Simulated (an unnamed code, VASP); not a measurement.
# CoSi2 in two plane-wave programs, part 2 of 2

One calculation is typed for both programs; each brings its own data sets. How far apart do they land? The cell is taken from a series of runs on this material, whose earlier steps may have relaxed, scaled, displaced or heated it; both programs get it as it stands.

VASP 6.6.1 and the unnamed code.

So far: The structure; VASP: zone-centre phonons, PBEsol.

### 3. The unnamed code: zone-centre phonons, PBEsol

Level of this step: the unnamed code beside VASP: Kohn-Sham DFT, plane waves, PBEsol (unnamed code).

The unnamed code runs on its PAW soft_1 files.

The same cell, functional, mesh and smearing now go to the unnamed code, which takes its cutoff from its data sets.

The input, input.yaml:

```yaml
crystal:
  lattice:
    - [-0.0603375998, 2.6103616218, 2.7245494107]
    - [2.6103616218, -0.0603375998, 2.7245494107]
    - [2.5500240221, 2.5500240221, 0.0]
  atoms:
    - { symbol: Si, position: [0.2580246889, 0.2580246889, 0.2419753111] }
    - { symbol: Si, position: [0.7419753111, 0.7419753111, 0.7580246889] }
    - { symbol: Co, position: [0.0, 0.0, 0.0] }
kpoints:
  mp_grid: { grid: [16, 16, 16] }
hamiltonian:
  xc: pbesol
  pseudopotentials: { kind: paw, paw: { folder: soft_1 }, xc_functional: pbe }
scf:
  occupations: { method: methfessel_paxton, width: 0.2 }
output:
  eigenvalues: true
phonons:
  method: dfpt
```

On the command line:

```bash
$ dft run input.yaml --threads 4 --pin off --max-ram 10240MiB --backend cpu --events-out ev --progress --plain --runs-dir out
```

Numbers of over 12 decimals in the logs are rounded to 6 here.

The log of the run:

```text
zone centre: on kpoints.mp_grid the ground state, and the responses unless they are solved on pairs of k-points, stand on 1098 of the mesh's 4096 k-points, reduced under 2 symmetry operations, with k and −k counted as one. Each operation leaves every solved displacement unchanged or reverses it
Engine: dft, x86_64-unknown-linux-gnu
Pseudopotentials: kind: paw
Pseudopotential: Si, paw, valence charge 4, recommended cutoff 420 eV (normal), soft_1/Si.paw
Pseudopotential: Co, paw, valence charge 17, recommended cutoff 420 eV (normal), soft_1/Co.paw
Functional definition: PBEsol
  exchange = pbesol_x
  correlation = pbesol_c
Crystal: 3 atoms, lattice volume = 37.110 Å³
Basis set: ecut = 420 eV, 721 PW (Γ), exchange–correlation on 54×54×54 points (8 copies of the dense FFT grid, shifted against one another)
Bands: 17, of which v1, the nominal top of the filled ones, is band 13 counted from 1 (12 counted from 0)
Symmetry: 8 space group operations
k-points: 1098 of 4096 (irreducible under 2 space group operations, time reversal used)
Non-local potential: Si, projectors of the file, l = 0: 2, l = 1: 2, l = 2: 1
Non-local potential: Co, projectors of the file, l = 0: 3, l = 1: 2, l = 2: 3, l = 3: 1
PAW form: soft (Blöchl's): semilocal exchange-correlation on the pseudo side does not see the compensation charge
PAW frozen core: Si, regenerated for the run's functional, and the local potential with it (the file was generated under x = pbe(κ = 0.804, μ = 0.219515), c = pbe(β = 0.066725))
PAW frozen core: Co, regenerated for the run's functional, and the local potential with it (the file was generated under x = pbe(κ = 0.804, μ = 0.219515), c = pbe(β = 0.066725))
PAW one-centre angular grid: Si, 110 points (default); XC on 64 Gauss nodes
PAW one-centre angular grid: Co, 590 points (default); XC on 64 Gauss nodes
Initial density: superposition of atomic densities (chi_scale 0.1, normalization cell, long waves kept (reshape's long-wave potential 0.00 eV rms))
Initial wavefunctions: pseudopotential atomic-orbital guess
Functional: x = pbesol(κ = 0.804, μ = 0.123457), c = pbesol(β = 0.046)
SCF iter   1: F=—  HF=-6338.900166 eV  |F-HF|=—  |Δ(HF+E_count)|=         —  Δρ=1.37e-1  dr2=7.77e0  ethr=3.10e-3  ⟨swp⟩=5.1  Hψ=95456  notcnv=0
preconditioner: auto → Kerker (q_TF=auto, 2.554 Å⁻¹)  [metal: Δε(μ)=0.011 eV  Ē_g=8.954 eV  σ=0.200 eV  W_gap=0.05  n_scr=14 (ndim 8)  ℏωp=25.1 eV  f_vac=0.000  D(μ)=0.84/eV (n_scr^D=4)]
SCF iter   2: F=—  HF=-6338.177679 eV  |F-HF|=—  |Δ(HF+E_count)|=   7.22e-1  S|Δr|=    0.00e0  Δρ=5.92e-2  dr2=2.01e0  ethr=3.10e-3  ⟨swp⟩=2.7  Hψ=39239  notcnv=0  defer=187
SCF iter   3: F=—  HF=-6337.717086 eV  |F-HF|=—  |Δ(HF+E_count)|=   4.61e-1  S|Δr|=    0.00e0  Δρ=2.09e-2  dr2=2.24e-1  ethr=3.10e-3  ⟨swp⟩=2.1  Hψ=32507  notcnv=0  defer=187
SCF iter   4: F=—  HF=-6337.690045 eV  |F-HF|=—  |Δ(HF+E_count)|=   2.70e-2  S|Δr|=    0.00e0  Δρ=9.87e-3  dr2=2.59e-2  ethr=8.96e-4  ⟨swp⟩=1.1  Hψ=27537  notcnv=0  defer=172
SCF iter   5: F=—  HF=-6337.689279 eV  |F-HF|=—  |Δ(HF+E_count)|=   7.66e-4  S|Δr|=    0.00e0  Δρ=3.57e-3  dr2=5.96e-3  ethr=1.04e-4  ⟨swp⟩=1.1  Hψ=19177  notcnv=0  defer=169
SCF iter   6: F=—  HF=-6337.688455 eV  |F-HF|=—  |Δ(HF+E_count)|=   8.24e-4  S|Δr|=    0.00e0  Δρ=9.62e-4  dr2=5.42e-4  ethr=2.38e-5  ⟨swp⟩=1.0  Hψ=18590  notcnv=0  defer=169
SCF iter   7: F=—  HF=-6337.688418 eV  |F-HF|=—  |Δ(HF+E_count)|=   3.68e-5  S|Δr|=    0.00e0  Δρ=1.47e-4  dr2=1.28e-5  ethr=2.17e-6  ⟨swp⟩=2.1  Hψ=27686  notcnv=0  defer=169
SCF iter   8: F=—  HF=-6337.688419 eV  |F-HF|=—  |Δ(HF+E_count)|=   4.61e-7  S|Δr|=    0.00e0  Δρ=2.01e-5  dr2=1.82e-7  ethr=5.14e-8  ⟨swp⟩=2.1  Hψ=23585  notcnv=0  defer=169
SCF iter   9: F=—  HF=-6337.688418 eV  |F-HF|=—  |Δ(HF+E_count)|=   2.66e-7  S|Δr|=    0.00e0  Δρ=4.91e-6  dr2=7.86e-9  ethr=7.30e-10  ⟨swp⟩=2.0  Hψ=27597  notcnv=0  defer=169
SCF iter  10: F=—  HF=-6337.688418 eV  |F-HF|=—  |Δ(HF+E_count)|=  6.37e-11  S|Δr|=    0.00e0  Δρ=7.40e-7  dr2=2.22e-10  ethr=3.15e-11  ⟨swp⟩=2.4  Hψ=28681  notcnv=0  defer=169
SCF iter  11: F=-6337.688418 eV  HF=-6337.688418 eV  |F-HF|=2.73e-12  |Δ(HF+E_count)|=  3.82e-11  S|Δr|=    0.00e0  Δρ=1.58e-7  dr2=8.78e-12  ethr=1.00e-12  ⟨swp⟩=4.8  Hψ=97431  notcnv=0
SCF 1 converged in 11 iterations: F = -6337.688418 eV  dr2 = 8.78e-12
  greatest PAW one-centre occupation: 1.000 electrons in one spin orbital (limit 2), on the Co atom at site 2 (counted from 0), in its partial waves of l = 1
DFPT response loops at Γ: preconditioner auto → Kerker (q_TF=auto, 2.554 Å⁻¹) (partly filled bands, converged f_vac=0.000); β = 1.00, the filter's whole step (`scf.mixing.beta` (0.50) is not read by the response loops under this deck's `scf.mixing.preconditioner`; to damp them name `kerker` or `kerker_dos`, under which they read `scf.mixing.beta`, and type it under 1.00, their step now; both keys bind the ground state too); Broyden in place of MSR1
SCF converged after 11 iterations
Stability not checked: this state was not tested for a lower state beside it, because cold or Methfessel-Paxton smearing, or corrected tetrahedra, fill the levels in a way that the test cannot read (fill_not_monotonic; see scf.lower_state_search)
Free energy (F): -6337.688418 eV
Harris-Foulkes:  -6337.688418 eV  (|F-HF|=2.73e-12)
Internal energy: -6337.688900 eV  (E = F + TS)
E sigma→0 (E₀):  -6337.688539 eV
Entropy (-TS):   0.000482 eV (0.161 meV/atom)
Fermi energy:    13.345082 eV
--- Per-component energies (eV) ---
  E_band       = -273.689241
  E_kinetic    = 386.601622
  E_local      = -3870.187554  (includes V_loc(G=0)·N_el)
  E_nonlocal   = 481.461363
  E_hartree    = 1756.042052
  E_xc         = -209.118335
  E_vxc        = -221.576505  (∫ρ·V_xc dr)
  E_paw        = -2536.758684  (= ΣΔE_a)
  E_vpaw       = -562.072451  (= ΣTr[D̂ρ^β])
  E_aug_tail   = 0.000028  (compensation charges beyond the density's cutoff)
  E_ewald      = -2345.980932
  E_core_change = 0.251541  (= ΣΔE_core)
  E_smearing   = 0.000482  (= −TS)
  E_closure    = 0.000000  (closes the sum)
  Σ components = -6337.688418   (vs F -6337.688418, Δ=0.00e0)
--- Band table (eV; the first three rows and the last of 1098) ---
  k-point 0: bands = [... 9 lower, 11.4343, 14.3305, 16.4049, 16.5382, 16.5846, 16.9355, 17.2023, 17.4253]
  k-point 1: bands = [... 9 lower, 11.4114, 14.4326, 15.6543, 15.9266, 16.5923, 17.0542, 17.4901, 18.1423]
  k-point 2: bands = [... 9 lower, 11.3516, 14.3664, 14.8370, 15.4119, 16.0340, 17.4408, 17.6062, 18.6088]
  k-point 1097: bands = [... 9 lower, 11.1868, 11.2164, 11.2684, 11.9766, 15.1806, 16.4984, 21.9388, 23.2768]
--- Phonons (Γ-DFPT): 4 representative perturbations + reference, on 1098 of 4096 k-points (Σ response iterations 14) ---
  k mesh reduced under 2 symmetry operations, with k and −k counted as one. Each operation leaves every solved displacement unchanged or reverses it
  ASR residual: 3.833e-5 → 0.000e0 eV/Å²; symmetrization residual: 2.786e-6 eV/Å²
  ASR residual per site (eV/Å²): 3.83e-5 3.83e-5 3.67e-5
  Γ frequencies (cm⁻¹): 0.00 0.00 0.00 332.22 341.38 347.89 351.36 353.97 362.95
  non-analytic LO–TO correction: not included (Born effective charges unavailable; polar crystals: no LO–TO splitting at Γ)
```

The job ended after 3.2 min (4 threads of Intel Xeon at 2.50GHz (Skylake/Cascade Lake), shared host; peak memory 2.1 GiB).

The column dr2 measures how far the density is from self-consistency, as an energy; F and HF (Harris–Foulkes) agree once it is small.

### 4. Comparison

Known differences besides the potentials themselves: the data sets hold 25 valence electrons in the unnamed code (on its PAW soft_1 files) and 17 in VASP; the cutoff is 420 eV in the unnamed code and 600 eV in VASP; the unnamed code makes its cores anew for this functional, VASP keeps those of its PBE data sets. Total energies have different zeros and are not compared.

Compared:

| quantity | unnamed code | VASP | difference |
| --- | --- | --- | --- |
| optical mode 1 (cm⁻¹) | 332.2 | 333.0 | -0.23 % |
| optical mode 2 (cm⁻¹) | 341.4 | 343.7 | -0.66 % |
| optical mode 3 (cm⁻¹) | 347.9 | 350.5 | -0.73 % |
| optical mode 4 (cm⁻¹) | 351.4 | 352.4 | -0.31 % |
| optical mode 5 (cm⁻¹) | 354.0 | 355.8 | -0.51 % |
| optical mode 6 (cm⁻¹) | 362.9 | 363.9 | -0.26 % |

Modes are paired by rising frequency, not by their patterns, so a pair may set unlike modes beside each other; they are those without the splitting of longitudinal modes.

### 5. Outcome

```
r.m.s. difference of the optical zone-centre modes, each program's sorted by frequency (zone-centre phonons, PBEsol) : 1.7 cm⁻¹
difference in optical mode 3 (zone-centre phonons, PBEsol)                                                           : -0.7 %
```

The r.m.s. difference of the optical zone-centre modes, each program's sorted by frequency is 1.7 cm⁻¹ (zone-centre phonons, PBEsol). The data sets hold unlike numbers of valence electrons (25 in the unnamed code and 17 in VASP), so part of the differences may come from the potentials. Among the rows given in per cent, the largest difference of the zone-centre phonons, PBEsol pair is in optical mode 3, -0.7 %. Such differences can come from data sets, numerical settings and the points named under the comparisons, not from the functional's error against experiment.

[Lines on the potential files, build, host, timing and source positions are cut from VASP's logs without a mark.]

[Logs are printed without paths, hosts, clocks, repeated set-up lines and the standing remarks that a program may print on its own settings, such as how far it seeks lower states.]

[Hosts, paths, dates, database ids (printed as entryN), source tags and the programs' standing remarks are cut or masked in the printed files.]

[VASP runs that did not converge can be left out without a line of their own.]
